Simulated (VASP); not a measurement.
# CaHN (Imm2) in VASP: further runs, part 2 of 2

VASP 6.6.1. The steps go on from the part before.

## (5) Single point, r2SCAN (strain -0.0400 x Voigt [0, 1, 0, 0, 0, 0])

Contents of POSCAR:

```
CaHN
1.0
   -1.7640407162      1.6934790876      2.8390341091
    1.7640407162     -1.6934790876      2.8390341091
    1.7640407162      1.6934790876     -2.8390341091
Ca H N
1 1 1
Direct
    0.0517159100      0.0517159100      0.0000000000
    0.6399354400      0.6399354400      0.0000000000
    0.4583496500      0.4583496500      0.0000000000
```

Contents of INCAR.step1:

```
SYSTEM = CaHN
  PREC = Accurate
  ENCUT = 520
  ISMEAR = 0
  SIGMA = 0.05
  LREAL = .False.
  LASPH = .True.
  NELM = 100
  NBANDS = 15
  GGA = PE
  ALGO = Normal
  EDIFF = 1E-4
  LWAVE = .True.
  LCHARG = .False.
```

Contents of INCAR.step2:

```
SYSTEM = CaHN
  PREC = Accurate
  ENCUT = 520
  EDIFF = 1E-6
  ISMEAR = 0
  SIGMA = 0.05
  LREAL = .False.
  LASPH = .True.
  NELM = 100
  ALGO = Normal
  ISIF = 2
  LWAVE = .False.
  LCHARG = .True.
  METAGGA = R2SCAN
  LMIXTAU = .True.
  LELF = .True.
  LVHAR = .True.
  NBANDS = 15
  ISTART = 1
```

Contents of KPOINTS:

```
Automatic mesh
0
Gamma
  10 10 10
  0 0 0
```

Potentials or basis: VASP PAW PBE potentials, release 64 (Ca_sv, H, N).

Command:

```console
> cat potpaw_PBE.64/Ca_sv/POTCAR potpaw_PBE.64/H/POTCAR potpaw_PBE.64/N/POTCAR > POTCAR
> cp INCAR.step1 INCAR
> mpirun -np 1 vasp_std > vasp.out
> cp INCAR.step2 INCAR
> mpirun -np 1 vasp_std > vasp.out
```

OUTCAR:

```text
SYSTEM = CaHN
   PREC = Accurate
   ENCUT = 520
   EDIFF = 1E-6
   ISMEAR = 0
   LREAL = .False.
   LASPH = .True.
   NELM = 100
   ISIF = 2
   METAGGA = R2SCAN
   ISTART = 1

 ion  position               nearest neighbor table
   1  0.052  0.052  0.000-   3 2.31
   2  0.640  0.640  0.000-   3 1.03
   3  0.458  0.458  0.000-   2 1.03   1 2.31

  LATTYP: Found a body centered orthorhombic cell.
 ALAT       =     3.3869581752
 B/A-ratio  =     1.0416666666
 C/A-ratio  =     1.6764506452

  Lattice vectors:

 A1 = (   1.7640407162,  -1.6934790876,  -2.8390341091)
 A2 = (  -1.7640407162,   1.6934790876,  -2.8390341091)
 A3 = (   1.7640407162,   1.6934790876,   2.8390341091)

Analysis of symmetry for initial positions (statically):
=====================================================================
 Subroutine PRICEL returns:
 Original cell was already a primitive cell.

 Routine SETGRP: Setting up the symmetry group for a
 body centered orthorhombic supercell.

 Subroutine GETGRP returns: Found  4 space group operations
 (whereof  4 operations were pure point group operations)
 out of a pool of  8 trial point group operations.

The static configuration has the point symmetry C_2v.

Analysis of symmetry for dynamics (positions and initial velocities):
=====================================================================
 Subroutine PRICEL returns:
 Original cell was already a primitive cell.

 Routine SETGRP: Setting up the symmetry group for a
 body centered orthorhombic supercell.

 Subroutine GETGRP returns: Found  4 space group operations
 (whereof  4 operations were pure point group operations)
 out of a pool of  8 trial point group operations.

The dynamic configuration has the point symmetry C_2v.

 Subroutine INISYM returns: Found  4 space group operations
 (whereof  4 operations are pure point group operations),
 and found     1 'primitive' translations

----------------------------------------------------------------------------------------

                                     Primitive cell

  volume of cell :      33.9249

  direct lattice vectors                    reciprocal lattice vectors
    -1.764040716  1.693479088  2.839034109     0.000000000  0.295250177  0.176116236
     1.764040716 -1.693479088  2.839034109     0.283440170  0.000000000  0.176116236
     1.764040716  1.693479088 -2.839034109     0.283440170  0.295250177  0.000000000

  length of vectors
     3.746975546  3.746975546  3.746975546     0.343787137  0.333699353  0.409281073

  position of ions in fractional coordinates (direct lattice)
     0.051715910  0.051715910  0.000000000
     0.639935440  0.639935440  0.000000000
     0.458349650  0.458349650  0.000000000

  ion indices of the primitive-cell ions
   primitive index   ion index
                 1           1
                 2           2
                 3           3

----------------------------------------------------------------------------------------

 KPOINTS: Automatic mesh

Automatic generation of k-mesh.
 Grid dimensions read from file:
 generate k-points for:   10   10   10

 Generating k-lattice:

  Cartesian coordinates                     Fractional coordinates (reciprocal lattice)
[... 21 lines left out ...]
  0.400000  0.000000  0.000000      4.000000
  0.500000 -0.000000  0.000000      2.000000
[... 16 lines left out ...]
 -0.400000  0.200000 -0.000000      8.000000
 -0.300000  0.200000 -0.000000      8.000000
 [... further k-points ...]
   k-points           NKPTS =    171   k-points in BZ     NKDIM =    171   number of bands    NBANDS=     15
   number of dos      NEDOS =    301   number of ions     NIONS =      3
   total plane-waves  NPLWV =  21952
   dimension x,y,z NGX =    28 NGY =   28 NGZ =   28
   dimension x,y,z NGXF=    56 NGYF=   56 NGZF=   56
   ions per type =               1   1   1
   NGX,Y,Z   is equivalent  to a cutoff of  12.42, 12.42, 12.42 a.u.
   NGXF,Y,Z  is equivalent  to a cutoff of  24.85, 24.85, 24.85 a.u.
 SYSTEM =  CaHN
   PREC   = accura    normal or accurate (medium, high low for compatibility)
   ISTART =      1    job   : 0-new  1-cont  2-samecut
   ICHARG =      0    charge: 1-file 2-atom 10-const
   ISPIN  =      1    spin polarized calculation?
   LNONCOLLINEAR =      F non collinear calculations
   LSORBIT =      F    spin-orbit coupling
   LASPH  =      T    aspherical Exc in radial PAW
   ENCUT  =  520.0 eV  38.22 Ry    6.18 a.u.   6.97  6.97  6.97*2*pi/ulx,y,z
   NELM   =    100;   NELMIN=  2; NELMDL=  0     # of ELM steps
   EDIFF  = 0.1E-05   stopping-criterion for ELM
   LREAL  =      F    real-space projection
   EDIFFG = 0.1E-04   stopping-criterion for IOM
   NSW    =      0    number of steps for IOM
   IBRION =     -1    ionic relax: 0-MD 1-quasi-New 2-CG
   NFREE  =      0    steps in history (QN), initial steepest desc. (CG)
   ISIF   =      2    stress and relaxation
   ISYM   =      2    0-nonsym 1-usesym 2-fastsym
   POTIM  = 0.5000    time-step for ionic-motion
   TEBEG  =    0.0;   TEEND  =   0.0 temperature during run
   PSTRESS=    0.0 pullay stress
   NELECT =      16.0000    total number of electrons
   NUPDOWN=      -1.0000    fix difference up-down
   EMIN   =  10.00;   EMAX   =-10.00  energy-range for DOS
   EFERMI =   0.00;   METHOD = LEGACY
   ISMEAR =     0;   SIGMA  =   0.05  broadening in eV -4-tet -1-fermi 0-gaus
   EFERMI_NEDOS =   21; number of points for ismear=-14 and -15
   IALGO  =     38    algorithm
   IMIX   =      4    mixing-type and parameters
     AMIX     =   0.40;   BMIX     =  1.00
     AMIX_MAG =   1.60;   BMIX_MAG =  1.00
  volume/ion in A,a.u.               =      11.31        76.31
  Fermi-wavevector in a.u.,A,eV,Ry     =   1.274310  2.408097 22.094043  1.623866
  Thomas-Fermi vector in A             =   2.407085
   LORBIT       =      0    0 simple, 1 ext, 2 COOP (PROOUT), +10 PAW based schemes
   METAGGA = R2SCAN    functional components
   LHFCALC =     F    Hartree Fock is set to
   AEXX    =    0.0000 exact exchange contribution
   IVDW    =     0    specifies the selected vdW correction
   LEPSILON=     F    determine dielectric tensor
   LRPA    =     F    only Hartree local field effects (RPA)
 non-spin polarized calculation
 Gauss-broadening in eV      SIGMA  =   0.05
  energy-cutoff  :      520.00
  volume of cell :       33.92
 maximum number of plane-waves:       936
   NGX = 13   NGY = 13   NGZ = 13

 number of electron      16.0000000 magnetization

 Free energy of the ion-electron system (eV)
  ---------------------------------------------------
  ext. energy  EPLUGINS =         0.00000000
  ---------------------------------------------------
  free energy    TOTEN  =       -22.26335961 eV

  energy without entropy =      -22.26335961  energy(sigma->0) =      -22.26335961

 E-fermi :   3.1014     XC(G=0): -10.5722

 val. band max:        2.8565522165   @ k =   0.0000   0.0000   0.0000
 cond. band min:       5.4469113045   @ k =   0.0000   0.0000   0.0000
 fundamental gap:      2.5903590881
 Fermi energy:         3.1013837504

 k-point     1 :       0.0000    0.0000    0.0000
  band No.  band energies     occupation
      1     -37.7307      2.00000
      2     -17.8746      2.00000
      3     -17.7165      2.00000
      4     -17.7092      2.00000
      5     -12.4493      2.00000
      6      -1.1700      2.00000
      7       2.5965      2.00000
      8       2.8566      2.00000
      9       5.4469      0.00000
     10       7.5529      0.00000
     11       8.7044      0.00000
     12       9.0383      0.00000
     13       9.0854      0.00000
     14       9.9130      0.00000
[... 401 lines left out ...]
      2     -18.0737      2.00000
      3     -17.9182      2.00000
      4     -17.7920      2.00000
      5     -11.8916      2.00000
      6      -1.4430      2.00000
      7       0.9381      2.00000
      8       1.9371      2.00000
      9       6.6644      0.00000
     10       7.2286      0.00000
     11       9.8359      0.00000
     12       9.9755      0.00000
     13      10.4713      0.00000
     14      11.9469      0.00000
     15      16.6629      0.00000

 [... further k-points ...]
[... 5 lines left out ...]
  --------------------------------------------------------------------------------------
  -------------------------------------------------------------------------------------
  Total        0.3227122      1.6736494      0.1906085      0.0000000      0.0000000      0.0000000
  in kB       15.2407690     79.0416570      9.0018928      0.0000000      0.0000000      0.0000000
  external PRESSURE =      34.4281063 kB  Pullay stress =       0.0000000 kB

 VOLUME and BASIS-vectors are now :
 -----------------------------------------------------------------------------
  energy-cutoff  :      520.00
  volume of cell :       33.92
      direct lattice vectors                 reciprocal lattice vectors
    -1.764040716  1.693479088  2.839034109     0.000000000  0.295250177  0.176116236
     1.764040716 -1.693479088  2.839034109     0.283440170  0.000000000  0.176116236
     1.764040716  1.693479088 -2.839034109     0.283440170  0.295250177  0.000000000

 POSITION                                       TOTAL-FORCE (eV/Angst)
 -----------------------------------------------------------------------------------
      0.00000      0.00000      0.29365        -0.000000     -0.000000      0.026079
      0.00000      0.00000      3.63360         0.000000      0.000000      0.021238
      0.00000      0.00000      2.60254        -0.000000      0.000000     -0.047318
 -----------------------------------------------------------------------------------
    total drift:                               -0.000000     -0.000001     -0.003724

  FREE ENERGIE OF THE ION-ELECTRON SYSTEM (eV)
  ---------------------------------------------------
  free  energy   TOTEN  =       -22.2633596058 eV

  energy  without entropy=      -22.2633596058  energy(sigma->0) =      -22.26335961
```

Run time: 2.3 min. Hardware: 1 thread of Intel Xeon 6975P-C (Granite Rapids), shared host; peak memory 0.24 GiB.

Results:

| Quantity | Value |
| --- | --- |
| Free energy | -22.2634 eV |
| Pressure | 3.4 GPa |
| Largest force | 0.047 eV/Å |
| Band gap on the k mesh | 2.59 eV, direct |

Forces in eV/Å, atoms in the order of the input:
```
Ca   0.000  0.000  0.026
H    0.000  0.000  0.021
N    0.000  0.000 -0.047
```

Caveat: the cell differs from its parent crystal (strain -0.0400 x Voigt [0, 1, 0, 0, 0, 0]); the PAW data sets were made with another functional, which shifts forces and pressure a little.

## (6) The runs side by side

| cell | gap on the mesh (eV) | pressure (GPa) | largest force (eV/Å) |
| --- | --- | --- | --- |
| a = 3.763 Å, angles 124.1, 125.3, 82.0°, 3 atoms | 2.66 | 1.6 | 0.02 |
| a = 3.804 Å, angles 124.7, 122.9, 83.5°, 3 atoms | 2.56 | -2.2 | 0.02 |
| a = 3.796 Å, angles 124.6, 123.4, 83.2°, 3 atoms | 2.61 | -1.5 | 0.02 |
| a = 3.747 Å, angles 123.8, 126.3, 81.5°, 3 atoms | 2.59 | 3.4 | 0.05 |

Alike in all rows: task single point; level r2SCAN; potentials or basis VASP PAW PBE potentials, release 64 (Ca_sv, H, N); no spin polarisation; k mesh 10 × 10 × 10; cutoff (eV) 520; smearing gaussian 0.05 eV.

Caveats: the PAW data sets were made with another functional, which shifts forces and pressure a little.

Absolute energies hang on the potentials; compare differences alone.
